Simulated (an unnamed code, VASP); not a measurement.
## CaS (Oldhamite): VASP beside the unnamed code

Aim: how closely do two programs agree when they are given the same cell, functional and k mesh? The cell is taken from a series of VASP runs on this material, whose earlier steps may have relaxed, scaled or displaced it; both programs get it as it stands.

Main program and level: unnamed code; plane waves, with VASP 6.6.1 beside it; relaxation of cell and atoms at LDA.

## (1) Set-up

Symmetry: Fm-3m, No. 225, cubic system. The conventional cell has a = 5.571 Å, b = 5.571 Å, c = 5.571 Å, α = 90.00°, β = 90.00°, γ = 90.00°. Nearest to Ca lie 6 S at 2.79 Å. Nearest to S lie 6 Ca at 2.79 Å. Farther neighbours and most contacts between anions are not listed.

As a file:

```cif
data_structure
_symmetry_space_group_name_H-M 'P 1'
_symmetry_Int_Tables_number 1
_cell_length_a 3.9393
_cell_length_b 3.9393
_cell_length_c 3.9393
_cell_angle_alpha 60.000
_cell_angle_beta 60.000
_cell_angle_gamma 60.000
_cell_volume 43.23
loop_
_atom_site_label
_atom_site_type_symbol
_atom_site_fract_x
_atom_site_fract_y
_atom_site_fract_z
_atom_site_occupancy
Ca1 Ca 0.00000 0.00000 0.00000 1
S2 S 0.50000 0.50000 0.50000 1
```

## (2) VASP: relaxation of cell and atoms, LDA

The relaxed volume is the usual yardstick between codes: its relative difference is about their pressure difference at one cell divided by the bulk modulus.

Lines of VASP's logs that name or quote its potential files are left out.

Contents of INCAR:

```
SYSTEM = CaS
PREC = Accurate
ENCUT = 450
EDIFF = 1E-06
NELM = 100
ISMEAR = 0
SIGMA = 0.03
LREAL = .FALSE.
ALGO = Normal
GGA = CA
NBANDS = 14
LORBIT = 11
LWAVE = .FALSE.
LCHARG = .FALSE.
KPAR = 4
IBRION = 2
NSW = 50
ISIF = 3
EDIFFG = -0.006
```

Contents of POSCAR:

```
CaS
1.0
    0.0000000000      2.7854957420      2.7854957420
    2.7854957420      0.0000000000      2.7854957420
    2.7854957420      2.7854957420      0.0000000000
Ca S
1 1
Direct
    0.0000000000      0.0000000000      0.0000000000
    0.5000000000      0.5000000000      0.5000000000
```

Contents of KPOINTS:

```
Automatic mesh
0
Gamma
6 6 6
0 0 0
```

The projector-augmented-wave data sets are Ca_sv and S (LDA family, release 64).

Launch:

```console
$ mpirun -np 4 vasp_std
```

Numbers of over 12 decimals in the logs are rounded to 6 here.

The log of the run:

```text
[banner, memory and clock lines left out]
running    4 mpi-ranks, on    1 nodes
 distrk:  each k-point on    1 cores,    4 groups
 distr:  one band on    1 cores,    1 groups

 POSCAR found type information on POSCAR CaS
 POSCAR found :  2 types and       2 ions
 LDA part: xc-table for (Slater(with rela. corr.)+CA(PZ))
 , standard interpolation
 POSCAR, INCAR and KPOINTS ok, starting setup
 FFT: planning ... GRIDC
 FFT: planning ... GRID_SOFT
 FFT: planning ... GRID
 WAVECAR not read
 entering main loop
       N       E                     dE             d eps       ncg     rms          rms(c)
DAV:   1     0.988807462285E+02    0.98881E+02   -0.70707E+03   448   0.961E+02
DAV:   2    -0.749985165761E+01   -0.10638E+03   -0.10019E+03   544   0.250E+02
DAV:   3    -0.115292079010E+02   -0.40294E+01   -0.39894E+01   618   0.472E+01
DAV:   4    -0.117250704411E+02   -0.19586E+00   -0.19576E+00   642   0.906E+00
DAV:   5    -0.117267070520E+02   -0.16366E-02   -0.16365E-02   600   0.928E-01    0.526E+00
DAV:   6    -0.114674676008E+02    0.25924E+00   -0.43253E-01   514   0.337E+00    0.348E+00
DAV:   7    -0.114356568874E+02    0.31811E-01   -0.90093E-02   614   0.199E+00    0.165E+00
DAV:   8    -0.114323864541E+02    0.32704E-02   -0.11490E-02   556   0.103E+00    0.195E-01
DAV:   9    -0.114321640517E+02    0.22240E-03   -0.83212E-04   558   0.291E-01    0.711E-02
DAV:  10    -0.114321927175E+02   -0.28666E-04   -0.16367E-04   674   0.987E-02    0.181E-02
DAV:  11    -0.114321960207E+02   -0.33032E-05   -0.13323E-05   520   0.389E-02    0.418E-03
DAV:  12    -0.114321961301E+02   -0.10941E-06   -0.29523E-07   296   0.478E-03
   1 F= -.11432196E+02 E0= -.11432196E+02  d E =-.114322E+02
 curvature:   0.00 expect dE= 0.000E+00 dE for cont linesearch  0.000E+00
 trial: gam= 0.00000 g(F)=  0.570E-60 g(S)=  0.475E-06 ort = 0.000E+00 (trialstep = 0.100E+01)
 search vector abs. value=  0.475E-06
 reached required accuracy - stopping structural energy minimisation
```

From OUTCAR (step 2):

```text
ion  position               nearest neighbor table
   1  0.000  0.000  0.000-   2 2.79   2 2.79   2 2.79   2 2.79   2 2.79   2 2.79
   2  0.500  0.500  0.500-   1 2.79   1 2.79   1 2.79   1 2.79   1 2.79   1 2.79

  LATTYP: Found a face centered cubic cell.
 ALAT       =     5.5709914840

 Subroutine GETGRP returns: Found 48 space group operations
 (whereof 48 operations were pure point group operations)

The static configuration has the point symmetry O_h .

 Found     16 irreducible k-points:

   k-points           NKPTS =     16   k-points in BZ     NKDIM =     16   number of bands    NBANDS=     14

   dimension x,y,z NGX =    28 NGY =   28 NGZ =   28
   dimension x,y,z NGXF=    56 NGYF=   56 NGZF=   56

   ENCUT  =  450.0 eV  33.07 Ry    5.75 a.u.   6.81  6.81  6.81*2*pi/ulx,y,z

   NELECT =      16.0000    total number of electrons

 k-points in reciprocal lattice and weights: Automatic mesh
   0.00000000  0.00000000  0.00000000       0.005
   0.16666667  0.00000000  0.00000000       0.037
   0.33333333  0.00000000  0.00000000       0.037
   0.50000000  0.00000000  0.00000000       0.019
   0.16666667  0.16666667  0.00000000       0.028
   0.33333333  0.16666667  0.00000000       0.111
   0.50000000  0.16666667  0.00000000       0.111
  -0.33333333  0.16666667  0.00000000       0.111
  -0.16666667  0.16666667  0.00000000       0.056
[...]
-0.33333333  0.33333333  0.16666667       0.111
  -0.33333333  0.50000000  0.16666667       0.056

 average (electrostatic) potential at core
       1 -44.4030       2 -87.0034

 E-fermi :   3.1948

 k-point     1 :       0.0000    0.0000    0.0000
  band No.  band energies     occupation
    ...
      4     -16.7585      2.00000
      5      -8.4662      2.00000
      6       3.0548      2.00000
      7       3.0548      2.00000
      8       3.0548      2.00000
      9       6.9889      0.00000
     10       6.9889      0.00000
     11       6.9889      0.00000
     12       7.3637      0.00000
     13       7.6912      0.00000
    ...

 k-point     2 :       0.1667    0.0000    0.0000
  band No.  band energies     occupation
    ...
      4     -16.7630      2.00000
      5      -8.2396      2.00000
      6       1.8990      2.00000
      7       2.6163      2.00000
      8       2.6163      2.00000
      9       7.0542      0.00000
     10       7.4195      0.00000
     11       7.4195      0.00000
     12       8.4915      0.00000
     13       8.4915      0.00000
    ...

 k-point     3 :       0.3333    0.0000    0.0000
  band No.  band energies     occupation
    ...
      4     -16.7720      2.00000
      5      -7.7453      2.00000
      6       0.3066      2.00000
      7       1.9719      2.00000
      8       1.9719      2.00000
      9       7.4600      0.00000
     10       8.4493      0.00000
     11       8.4493      0.00000
     12       9.8996      0.00000
     13      10.1824      0.00000
    ...

  Total        0.0025625      0.0025625      0.0025625      0.0000000      0.0000000      0.0000000
  in kB        0.0949808      0.0949808      0.0949808      0.0000000      0.0000000      0.0000000
  external PRESSURE =       0.0949808 kB  Pullay stress =       0.0000000 kB

  energy-cutoff  :      450.00
  volume of cell :       43.23
      direct lattice vectors                 reciprocal lattice vectors
     0.000000000  2.785495742  2.785495742    -0.179501262  0.179501262  0.179501262
     2.785495742  0.000000000  2.785495742     0.179501262 -0.179501262  0.179501262
     2.785495742  2.785495742  0.000000000     0.179501262  0.179501262 -0.179501262

 POSITION                                       TOTAL-FORCE (eV/Angst)
 -----------------------------------------------------------------------------------
      0.00000      0.00000      0.00000        -0.000000      0.000000     -0.000000
      2.78550      2.78550      2.78550         0.000000     -0.000000      0.000000
 -----------------------------------------------------------------------------------
    total drift:                                0.000000      0.000000      0.000000

  FREE ENERGIE OF THE ION-ELECTRON SYSTEM (eV)
  ---------------------------------------------------
  free  energy   TOTEN  =       -11.4321961301 eV

  energy  without entropy=      -11.4321961301  energy(sigma->0) =      -11.43219613

 reached required accuracy - stopping structural energy minimisation

 total charge
# of ion       s       p       d       tot
------------------------------------------
    1        2.037   5.857   0.283   8.176
    2        1.315   2.477   0.000   3.792
--------------------------------------------------
tot          3.352   8.334   0.283  11.968

[... 3 further parts left out ...]
```

CONTCAR:

```
CaS
   1.00000000000000
     0.0000000000000000    2.7854957420000002    2.7854957420000002
     2.7854957420000002    0.0000000000000000    2.7854957420000002
     2.7854957420000002    2.7854957420000002    0.0000000000000000
  Ca              S
     1     1
Direct
     0.0000000000000000    0.0000000000000000    0.0000000000000000
     0.5000000000000000    0.5000000000000000    0.5000000000000000
```

## (3) the unnamed code: relaxation of cell and atoms, LDA

The unnamed code runs on its default PAW (the set named soft_2) files.

The same cell, functional (in two slightly different forms), mesh and smearing now go to the unnamed code, which takes its cutoff from its data sets.

Contents of input.yaml:

```yaml
crystal:
  lattice:
    - [0.0, 2.785495742, 2.785495742]
    - [2.785495742, 0.0, 2.785495742]
    - [2.785495742, 2.785495742, 0.0]
  atoms:
    - { symbol: Ca, position: [0.0, 0.0, 0.0] }
    - { symbol: S, position: [0.5, 0.5, 0.5] }
hamiltonian:
  xc: lda
  pseudopotentials: { kind: paw }
kpoints:
  mp_grid: { grid: [6, 6, 6] }
scf:
  occupations: { method: gaussian, width: 0.03 }
relax:
  f_tol: 0.01
  max_steps: 60
  cell: { stress_tol: 0.05 }
output:
  forces: true
  stress: true
```

Launch:

```console
$ dft run input.yaml --threads 4 --pin off --max-ram 9216MiB --backend cpu --events-out ev --progress --plain --runs-dir out
```

The log of the run:

```text
Engine: dft, aarch64-unknown-linux-gnu
Pseudopotentials: kind: paw
Pseudopotential: Ca, paw, valence charge 10, recommended cutoff 420 eV (normal), Ca.paw
Pseudopotential: S, paw, valence charge 6, recommended cutoff 420 eV (normal), S.paw
Functional definition: SPW92
  exchange = slater_x
  correlation = pw_c
Crystal: 2 atoms, lattice volume = 43.225 Å³
Basis set: ecut = 420 eV, 869 PW (Γ)
Bands: 12, of which v1, the nominal top of the filled ones, is band 8 counted from 1 (7 counted from 0)
Symmetry: 48 space group operations
Space group: Fm-3m (ITA 225), of the structure as read, at distance tolerance 3.5e-5 Å
k-points: 16 of 216
Non-local potential: Ca, projectors of the file, l = 0: 3, l = 1: 2, l = 2: 2
Non-local potential: S, projectors of the file, l = 0: 2, l = 1: 2, l = 2: 2
PAW form: soft (Blöchl's): semilocal exchange-correlation on the pseudo side does not see the compensation charge
PAW frozen core: Ca, regenerated for the run's functional, and the local potential with it (the file was generated under x = pbe(κ = 0.804, μ = 0.219515), c = pbe(β = 0.066725))
PAW frozen core: S, regenerated for the run's functional, and the local potential with it (the file was generated under x = pbe(κ = 0.804, μ = 0.219515), c = pbe(β = 0.066725))
PAW one-centre angular grid: Ca, 110 points (default); XC on 64 Gauss nodes
PAW one-centre angular grid: S, 110 points (default); XC on 64 Gauss nodes
Initial density: superposition of atomic densities (neutral atoms: chi_scale 0, normalization atom), corrected by the library's trained network
Initial wavefunctions: pseudopotential atomic-orbital guess
Functional: x = slater, c = lda
SCF iter   1: F=—  HF=-2646.703914 eV  |F-HF|=—  |Δ(HF+E_count)|=         —  Δρ=5.84e-3  dr2=1.39e-2  ethr=1.77e-3  ⟨swp⟩=7.0  Hψ=1355  notcnv=0
preconditioner: auto → none  [insulator: Δε(μ)=1.898 eV  Ē_g=16.206 eV  σ=0.030 eV  W_gap=1.00  n_scr=14 (ndim 8)  ℏωp=21.1 eV  f_vac=0.000  D(μ)=0.00/eV (n_scr^D=0)  ε∞_Penn≈2.7]
SCF iter   2: F=—  HF=-2646.699760 eV  |F-HF|=—  |Δ(HF+E_count)|=   4.15e-3  Δρ=2.64e-3  dr2=1.36e-3  ethr=8.70e-5  ⟨swp⟩=2.4  Hψ=423  notcnv=0
SCF iter   3: F=—  HF=-2646.699471 eV  |F-HF|=—  |Δ(HF+E_count)|=   2.89e-4  Δρ=9.01e-4  dr2=2.45e-4  ethr=8.52e-6  ⟨swp⟩=2.5  Hψ=336  notcnv=0
SCF iter   4: F=—  HF=-2646.699416 eV  |F-HF|=—  |Δ(HF+E_count)|=   5.45e-5  Δρ=1.34e-4  dr2=6.40e-6  ethr=1.53e-6  ⟨swp⟩=2.0  Hψ=239  notcnv=0
SCF iter   5: F=—  HF=-2646.699415 eV  |F-HF|=—  |Δ(HF+E_count)|=   1.54e-6  Δρ=1.83e-5  dr2=4.39e-8  ethr=4.00e-8  ⟨swp⟩=2.0  Hψ=255  notcnv=0
SCF iter   6: F=-2646.699415 eV  HF=-2646.699415 eV  |F-HF|=1.87e-9  |Δ(HF+E_count)|=   1.01e-8  Δρ=2.77e-6  dr2=2.65e-9  ethr=2.75e-10  ⟨swp⟩=2.0  Hψ=662  notcnv=0
SCF 1 converged in 6 iterations: F = -2646.699415 eV  dr2 = 2.65e-9
  greatest PAW one-centre occupation: 0.996 electrons in one spin orbital (limit 2), on the Ca atom at site 0 (counted from 0), in its partial waves of l = 0
relax step   1: F+E_penalty+E_count = -2646.69941453 eV  Δ(F+E_penalty+E_count) = +0.000e0 eV  max|allowed force component| = 1.459e-29 eV/Å  Δτ_max = 0.0000 Å  P = -0.239 GPa  Ω = 43.225 Å³  (6 SCF iters, dr2 threshold 1.00e-7 eV, accepted)
[...]
relax step   2: F+E_penalty+E_count = -2646.69949648 eV  Δ(F+E_penalty+E_count) = -8.195e-5 eV  max|allowed force component| = 1.462e-30 eV/Å  Δτ_max = 0.0000 Å  P = +0.149 GPa  Ω = 42.978 Å³  energy of the carried Pulay correction = +1.120e-5 eV  (4 SCF iters, dr2 threshold 1.42e-7 eV, accepted)
[...]
relax step   3: F+E_penalty+E_count = -2646.69953596 eV  Δ(F+E_penalty+E_count) = -3.948e-5 eV  max|allowed force component| = 8.258e-31 eV/Å  Δτ_max = 0.0000 Å  P = -0.001 GPa  Ω = 43.072 Å³  energy of the carried Pulay correction = +6.904e-6 eV  (4 SCF iters, dr2 threshold 5.55e-8 eV, accepted)
[...]
relax step   4: F+E_penalty+E_count = -2646.69953076 eV  Δ(F+E_penalty+E_count) = +5.199e-6 eV  max|allowed force component| = 9.861e-31 eV/Å  Δτ_max = 0.0000 Å  P = -0.001 GPa  Ω = 43.072 Å³  stress off target by 1.03e-3 GPa  SCF on the basis re-selected at this cell (its energy is not comparable with the rows above)  (7 SCF iters)
basis re-selected at this cell: Δ(F+E_penalty+E_count) = +5.199e-6 eV, ΔP = -0.000 GPa vs the last step (what re-selecting the basis moved, of the pressure what is left beyond the Pulay correction that the steps carried, after the strain that the cell walked since its last selection, with what the two solves' SCF thresholds leave and, on support functions, any second-order correction that the steps lacked; it is no m [...]
SCF converged after 7 iterations
Free energy (F): -2646.699531 eV
Harris-Foulkes:  -2646.699531 eV  (|F-HF|=5.46e-12)
Internal energy: -2646.699531 eV  (E = F + TS)
E sigma→0 (E₀):  -2646.699531 eV
Fermi energy:    7.478022 eV
--- Per-component energies (eV) ---
  E_band       = -124.379935
  E_kinetic    = 387.860796
  E_local      = -796.482902  (includes V_loc(G=0)·N_el)
  E_nonlocal   = 96.258581
  E_hartree    = 260.012041
  E_xc         = -233.624008
  E_vxc        = -260.543733  (∫ρ·V_xc dr)
  E_paw        = -1385.157199  (= ΣΔE_a)
  E_vpaw       = -71.496747  (= ΣTr[D̂ρ^β])
  E_aug_tail   = -0.000003  (compensation charges beyond the density's cutoff)
  E_ewald      = -976.003200
  E_core_change = 0.436363  (= ΣΔE_core)
  E_smearing   = -0.000000  (= −TS)
  E_closure    = -0.000000  (closes the sum)
  Σ components = -2646.699531   (vs F -2646.699531, Δ=0.00e0)
--- Forces (eV/Å), atoms counted from 1 ---
  atom   1  Ca    -0.00000000     0.00000000     0.00000000
  atom   2  S      0.00000000    -0.00000000     0.00000000
  max |Σ_I F_I| component: 1.45e-30 eV/Å
--- Stress (GPa, compression-positive) ---
       -0.001026      -0.000000      -0.000000
       -0.000000      -0.001026      -0.000000
       -0.000000      -0.000000      -0.001026
  P = ⅓ Tr σ = -0.0010 GPa (-0.010 kbar)
--- Relaxed structure (3 steps of the walk, 3 accepted, 1 SCFs on fresh bases) ---
  F+E_penalty+E_count = -2646.69953076 eV   max|allowed force component| = 9.861e-31 eV/Å   (the final SCF, on the basis selected at the relaxed cell)
  cell:  # Å, volume = 43.0725 Å³
    - [0, 2.782210, 2.782210]
    - [2.782210, 0, 2.782210]
    - [2.782210, 2.782210, 0]
  atoms:
    - { symbol: Ca, position: [0, 0, 0] }
    - { symbol: S, position: [0.5, 0.5, 0.5] }
```

It took 1.4 s on 4 threads of Arm Neoverse V2, shared host; peak memory 0.26 GiB.

## (4) Comparison

Known differences besides the potentials themselves: the two LDA forms differ slightly; both relaxations stop at a tolerance, which leaves soft axes loose, and VASP keeps its plane-wave basis; the cutoff is 420 eV in the unnamed code and 450 eV in VASP; VASP's log shows a relativistic correction to its local exchange, the unnamed code's none; the unnamed code adds a Pulay correction to the stress that steers its cell, VASP none. Total energies have different zeros and are not compared.

Both answers:

```tsv
quantity	unnamed code	VASP	difference
volume (Å³)	43.07	43.23	-0.35 %
edge a after relaxation, in the typed setting (Å)	3.935	3.939	-0.12 %
```

The walks stopped with 0.00 GPa left in the unnamed code and 0.01 GPa in VASP; each walk ends within a tolerance, so the volume difference is uncertain by about these residues over the bulk modulus, most in soft cells.

## (5) Results

| Property | Result |
| --- | --- |
| difference in volume (relaxation of cell and atoms, LDA) | -0.35 % |

**Reading.** The difference in volume is -0.35 % (relaxation of cell and atoms, LDA), within the 1.2 % picked in this series as the mark of a large difference, as far as the stopping tolerances let one tell. How closely two codes agree says nothing of how well the functional describes the real material.

[Lines on the potential files, build, host, timing and source positions are cut from VASP's logs without a mark.]

[Logs are printed without paths, hosts, clocks, repeated set-up lines and the standing remarks that a program may print on its own settings, such as how far it seeks lower states.]

[Hosts, paths, dates, database ids (printed as entryN), source tags and the programs' standing remarks are cut or masked in the printed files.]
